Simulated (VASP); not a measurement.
Here is a VASP 6.6.1 calculation.

Contents of INCAR:

```
SYSTEM = GdOF
PREC = Accurate ; ENCUT = 520
EDIFF = 1E-6 ; ISMEAR = 0
SIGMA = 0.02 ; LREAL = .False.
LASPH = .True. ; NELM = 150
ALGO = Normal ; ISIF = 2
LWAVE = .False. ; LCHARG = .False.
ISPIN = 2 ; MAGMOM = 0 0 7.49 7.49 0 0
LORBIT = 11 ; LMAXMIX = 6
GGA = PS ; NBANDS = 44
```

Contents of KPOINTS:

```
regular mesh
0
Gamma
  6 6 6
  0 0 0
```

POSCAR

```
GdOF
1.0
    1.9174260907      1.1070264696      6.3913217279
   -1.9174260907      1.1070264696      6.3913217279
    0.0000000000     -2.2140529392      6.3913217279
F Gd O
2 2 2
Direct
    0.3702917564      0.3702917564      0.3702917564
    0.6297082436      0.6297082436      0.6297082436
    0.2412039839      0.2412039839      0.2412039839
    0.7587960161      0.7587960161      0.7587960161
    0.1222255968      0.1222255968      0.1222255968
    0.8777744032      0.8777744032      0.8777744032
```

Potentials or basis: VASP PAW PBE potentials, release 64 (F, Gd, O).

The run is started by

```console
$ cat potpaw_PBE.64/F/POTCAR potpaw_PBE.64/Gd/POTCAR potpaw_PBE.64/O/POTCAR > POTCAR
$ mpirun -np 1 vasp_std > vasp.out
```

Problem. Estimate the band gap on the k mesh.

Solution. 3.43 eV.

Problem. Estimate the site moments.

Solution. F +0.01; Gd +6.78; O +0.01 μB.

Forces in eV/Å, atoms in the order of the input:
```
F    0.000  0.000 -0.005
F    0.000  0.000  0.005
Gd   0.000  0.000  0.031
Gd   0.000  0.000 -0.031
O    0.000  0.000 -0.008
O    0.000  0.000  0.008
```

Caveat: the PAW data sets were made with another functional, which shifts forces and pressure a little; spin-orbit coupling is left out, which moves the levels of the heavy elements; semilocal functionals describe open f shells poorly, which spoils levels, moments and volumes. A k mesh can miss the band edges.

Timing: the PBEsol single point behind this (6 atoms in its input) needed 25 min of wall time on one MPI rank of Intel Xeon Platinum 8488C (Sapphire Rapids). The host was shared with other jobs.
